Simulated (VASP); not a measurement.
# B2W (P6/mmm) in VASP: notebook, part 2 of 2

VASP 6.6.1. Earlier steps stand in the parts before.

### 5 Single point, r2SCAN

POSCAR reads:

```
B2W
1.0
    3.0200014205      0.0000000000      0.0000000000
   -1.5100007103      2.6153979496      0.0000000000
    0.0000000000      0.0000000000      3.0500000000
B W
2 1
Direct
    0.3333333333      0.6666666667      0.5000000000
    0.6666666667      0.3333333333      0.5000000000
    0.0000000000      0.0000000000      0.0000000000
```

INCAR.step1 reads:

```
  PREC = Accurate
  ENCUT = 520
  ISMEAR = 0
  SIGMA = 0.1
  LREAL = F
  LASPH = T
  NELM = 60
  NBANDS = 17
  GGA = PE
  ALGO = Normal
  EDIFF = 1E-4
  LWAVE = T
  LCHARG = F
```

INCAR.step2 reads:

```
  PREC = Accurate
  ENCUT = 520
  EDIFF = 1E-6
  ISMEAR = 0
  SIGMA = 0.1
  LREAL = F
  LASPH = T
  NELM = 60
  ALGO = Normal
  ISIF = 2
  LWAVE = F
  LCHARG = T
  METAGGA = R2SCAN
  LMIXTAU = T
  LELF = T
  LVHAR = T
  NBANDS = 17
  ISTART = 1
```

KPOINTS reads:

```
regular mesh
0
Gamma
  9 9 6
```

Potentials or basis: VASP PAW PBE potentials, release 64 (B, W_sv).

Launch:

```console
cat potpaw_PBE.64/B/POTCAR potpaw_PBE.64/W_sv/POTCAR > POTCAR
cp INCAR.step1 INCAR
mpirun -np 1 vasp_std > vasp.out
cp INCAR.step2 INCAR
mpirun -np 1 vasp_std > vasp.out
```

OUTCAR:

```text
PREC = Accurate
   ENCUT = 520
   EDIFF = 1E-6
   ISMEAR = 0
   LREAL = F
   LASPH = T
   NELM = 60
   ISIF = 2
   METAGGA = R2SCAN
   ISTART = 1

 ion  position               nearest neighbor table
   1  0.333  0.667  0.500-   2 1.74   2 1.74   2 1.74   3 2.32   3 2.32   3 2.32   3 2.32   3 2.32
                             3 2.32
   2  0.667  0.333  0.500-   1 1.74   1 1.74   1 1.74   3 2.32   3 2.32   3 2.32   3 2.32   3 2.32
                             3 2.32
   3  0.000  0.000  0.000-   1 2.32   2 2.32   1 2.32   2 2.32   2 2.32   2 2.32   1 2.32   1 2.32
                             2 2.32   2 2.32   1 2.32   1 2.32

  LATTYP: Found a hexagonal cell.
 ALAT       =     3.0200014205
 C/A-ratio  =     1.0099332998

  Lattice vectors:

 A1 = (   3.0200014205,   0.0000000000,   0.0000000000)
 A2 = (  -1.5100007103,   2.6153979496,   0.0000000000)
 A3 = (   0.0000000000,   0.0000000000,   3.0500000000)

Analysis of symmetry for initial positions (statically):
=====================================================================
 Subroutine PRICEL returns:
 Original cell was already a primitive cell.

 Routine SETGRP: Setting up the symmetry group for a
 hexagonal supercell.

 Subroutine GETGRP returns: Found 24 space group operations
 (whereof 24 operations were pure point group operations)
 out of a pool of 24 trial point group operations.

The static configuration has the point symmetry D_6h.

Analysis of symmetry for dynamics (positions and initial velocities):
=====================================================================
 Subroutine PRICEL returns:
 Original cell was already a primitive cell.

 Routine SETGRP: Setting up the symmetry group for a
 hexagonal supercell.

 Subroutine GETGRP returns: Found 24 space group operations
 (whereof 24 operations were pure point group operations)
 out of a pool of 24 trial point group operations.

The dynamic configuration has the point symmetry D_6h.

 Subroutine INISYM returns: Found 24 space group operations
 (whereof 24 operations are pure point group operations),
 and found     1 'primitive' translations

----------------------------------------------------------------------------------------

                                     Primitive cell

  volume of cell :      24.0904

  direct lattice vectors                    reciprocal lattice vectors
     3.020001420  0.000000000  0.000000000     0.331125672  0.191175496  0.000000000
    -1.510000710  2.615397950  0.000000000     0.000000000  0.382350992  0.000000000
     0.000000000  0.000000000  3.050000000     0.000000000  0.000000000  0.327868852

  length of vectors
     3.020001420  3.020001421  3.050000000     0.382350992  0.382350992  0.327868852

  position of ions in fractional coordinates (direct lattice)
     0.333333333  0.666666667  0.500000000
     0.666666667  0.333333333  0.500000000
     0.000000000  0.000000000  0.000000000

  ion indices of the primitive-cell ions
   primitive index   ion index
                 1           1
                 2           2
                 3           3

----------------------------------------------------------------------------------------

 KPOINTS: regular mesh

Automatic generation of k-mesh.
 Grid dimensions read from file:
 generate k-points for:    9    9    6

 Generating k-lattice:

  Cartesian coordinates                     Fractional coordinates (reciprocal lattice)
     0.036791741  0.021241722  0.000000000     0.111111111  0.000000000  0.000000000
     0.000000000  0.042483444  0.000000000     0.000000000  0.111111111  0.000000000
     0.000000000  0.000000000  0.054644809     0.000000000  0.000000000  0.166666667

  Length of vectors
     0.042483444  0.042483444  0.054644809

  Shift w.r.t. Gamma in fractional coordinates (k-lattice)
     0.000000000  0.000000000  0.000000000

 Subroutine IBZKPT returns following result:
 ===========================================

 Found     48 irreducible k-points:

 Following reciprocal coordinates:
            Coordinates               Weight
  0.000000  0.000000  0.000000      1.000000
  0.111111 -0.000000  0.000000      6.000000
  0.222222 -0.000000  0.000000      6.000000
  0.333333 -0.000000  0.000000      6.000000
  0.444444 -0.000000  0.000000      6.000000
  0.111111  0.111111  0.000000      6.000000
[... 16 lines left out ...]
  0.333333  0.222222  0.166667     24.000000
  0.333333  0.333333  0.166667      4.000000
 [... further k-points ...]
   k-points           NKPTS =     48   k-points in BZ     NKDIM =     48   number of bands    NBANDS=     17
   number of dos      NEDOS =    301   number of ions     NIONS =      3
   total plane-waves  NPLWV =  13824
   dimension x,y,z NGX =    24 NGY =   24 NGZ =   24
   dimension x,y,z NGXF=    48 NGYF=   48 NGZF=   48
   ions per type =               2   1
   NGX,Y,Z   is equivalent  to a cutoff of  13.21, 13.21, 13.08 a.u.
   NGXF,Y,Z  is equivalent  to a cutoff of  26.42, 26.42, 26.16 a.u.
 SYSTEM =  unknown system
   PREC   = accura    normal or accurate (medium, high low for compatibility)
   ISTART =      1    job   : 0-new  1-cont  2-samecut
   ICHARG =      0    charge: 1-file 2-atom 10-const
   ISPIN  =      1    spin polarized calculation?
   LNONCOLLINEAR =      F non collinear calculations
   LSORBIT =      F    spin-orbit coupling
   LASPH  =      T    aspherical Exc in radial PAW
   ENCUT  =  520.0 eV  38.22 Ry    6.18 a.u.   5.62  5.62  5.67*2*pi/ulx,y,z
   NELM   =     60;   NELMIN=  2; NELMDL=  0     # of ELM steps
   EDIFF  = 0.1E-05   stopping-criterion for ELM
   LREAL  =      F    real-space projection
   EDIFFG = 0.1E-04   stopping-criterion for IOM
   NSW    =      0    number of steps for IOM
   IBRION =     -1    ionic relax: 0-MD 1-quasi-New 2-CG
   NFREE  =      0    steps in history (QN), initial steepest desc. (CG)
   ISIF   =      2    stress and relaxation
   ISYM   =      2    0-nonsym 1-usesym 2-fastsym
   POTIM  = 0.5000    time-step for ionic-motion
   TEBEG  =    0.0;   TEEND  =   0.0 temperature during run
   PSTRESS=    0.0 pullay stress
   NELECT =      20.0000    total number of electrons
   NUPDOWN=      -1.0000    fix difference up-down
   EMIN   =  10.00;   EMAX   =-10.00  energy-range for DOS
   EFERMI =   0.00;   METHOD = LEGACY
   ISMEAR =     0;   SIGMA  =   0.10  broadening in eV -4-tet -1-fermi 0-gaus
   EFERMI_NEDOS =   21; number of points for ismear=-14 and -15
   IALGO  =     38    algorithm
   IMIX   =      4    mixing-type and parameters
     AMIX     =   0.40;   BMIX     =  1.00
     AMIX_MAG =   1.60;   BMIX_MAG =  1.00
  volume/ion in A,a.u.               =       8.03        54.19
  Fermi-wavevector in a.u.,A,eV,Ry     =   1.538638  2.907605 32.210544  2.367408
  Thomas-Fermi vector in A             =   2.644979
   LORBIT       =      0    0 simple, 1 ext, 2 COOP (PROOUT), +10 PAW based schemes
   METAGGA = R2SCAN    functional components
   LHFCALC =     F    Hartree Fock is set to
   AEXX    =    0.0000 exact exchange contribution
   IVDW    =     0    specifies the selected vdW correction
   LEPSILON=     F    determine dielectric tensor
   LRPA    =     F    only Hartree local field effects (RPA)
 non-spin polarized calculation
 Gauss-broadening in eV      SIGMA  =   0.10
  energy-cutoff  :      520.00
  volume of cell :       24.09
 maximum number of plane-waves:       672
 NGX is ok and might be reduce to    24
   NGX = 11   NGY = 11   NGZ = 11

 number of electron      19.9999997 magnetization

 Free energy of the ion-electron system (eV)
  ---------------------------------------------------
  ext. energy  EPLUGINS =         0.00000000
  ---------------------------------------------------
  free energy    TOTEN  =       -65.85739728 eV

  energy without entropy =      -65.85161722  energy(sigma->0) =      -65.85450725

 E-fermi :  13.6821     XC(G=0): -15.3232

 val. band max:       13.6510859195   @ k =   0.3333   0.1111   0.0000
 cond. band min:      13.7554010109   @ k =   0.4444  -0.0000   0.3333
 fundamental gap:      0.1043150913
 Fermi energy:        13.6821126793

 k-point     1 :       0.0000    0.0000    0.0000
  band No.  band energies     occupation
      1     -63.4748      2.00000
      2     -27.2039      2.00000
      3     -26.8959      2.00000
      4     -26.8959      2.00000
      5      -4.1703      2.00000
      6       7.0711      2.00000
[... 9 lines left out ...]
     16      17.4518      0.00000
     17      21.9802      0.00000
[... 441 lines left out ...]
 k-point    24 :       0.3333    0.3333    0.1667
  band No.  band energies     occupation
      1     -63.4229      2.00000
      2     -27.3364      2.00000
      3     -27.3364      2.00000
      4     -27.1953      2.00000
      5       1.8532      2.00000
      6       1.8532      2.00000
[... 9 lines left out ...]
     16      25.1251      0.00000
     17      25.1251      0.00000

 [... further k-points ...]
[... 5 lines left out ...]
  --------------------------------------------------------------------------------------
  -------------------------------------------------------------------------------------
  Total        4.3617367      4.3617367      6.5928523     -0.0000000      0.0000000      0.0000000
  in kB      290.0849965    290.0849965    438.4692695     -0.0000000      0.0000000      0.0000000
  external PRESSURE =     339.5464208 kB  Pullay stress =       0.0000000 kB

 VOLUME and BASIS-vectors are now :
 -----------------------------------------------------------------------------
  energy-cutoff  :      520.00
  volume of cell :       24.09
      direct lattice vectors                 reciprocal lattice vectors
     3.020001420  0.000000000  0.000000000     0.331125672  0.191175496  0.000000000
    -1.510000710  2.615397950  0.000000000     0.000000000  0.382350992  0.000000000
     0.000000000  0.000000000  3.050000000     0.000000000  0.000000000  0.327868852

 POSITION                                       TOTAL-FORCE (eV/Angst)
 -----------------------------------------------------------------------------------
     -0.00000      1.74360      1.52500         0.000000      0.000000     -0.000000
      1.51000      0.87180      1.52500        -0.000000      0.000000      0.000000
      0.00000      0.00000      0.00000        -0.000000      0.000000      0.000000
 -----------------------------------------------------------------------------------
    total drift:                               -0.000000      0.000000      0.000000

  FREE ENERGIE OF THE ION-ELECTRON SYSTEM (eV)
  ---------------------------------------------------
  free  energy   TOTEN  =       -65.8573972793 eV

  energy  without entropy=      -65.8516172248  energy(sigma->0) =      -65.85450725
```

It took 28 s on 1 thread of Intel Xeon 6975P-C (Granite Rapids), shared host; peak memory 0.15 GiB.

Results:

- Free energy: -65.8574 eV
- Pressure: 34.0 GPa
- Band gap on the k mesh: zero (band 10 reaches 15.90 eV, above the bottom of band 11 at 10.87 eV)

Stress tensor (GPa, compression positive):
```
29.01  0.00  0.00
 0.00 29.01  0.00
 0.00  0.00 43.85
```

Caveat: the PAW data sets were made with another functional, which shifts forces and pressure a little; spin-orbit coupling is left out, which moves the levels of the heavy elements.

### 6 Overview

```tsv
k mesh	gap on the mesh (eV)	pressure (GPa)
3 × 3 × 2	none	43.5
3 × 3 × 4	none	41.1
6 × 6 × 6	none	34.2
9 × 9 × 6	none	34.0
```

Alike in all rows: task single point; level r2SCAN; potentials or basis VASP PAW PBE potentials, release 64 (B, W_sv); no spin polarisation; cell as given; cutoff (eV) 520; smearing gaussian 0.1 eV.

Caveats: some runs use coarse meshes; the PAW data sets were made with another functional, which shifts forces and pressure a little; spin-orbit coupling is left out, which moves the levels of the heavy elements.

Total energies depend on the potentials used, so only differences within one code and one set of settings carry meaning.
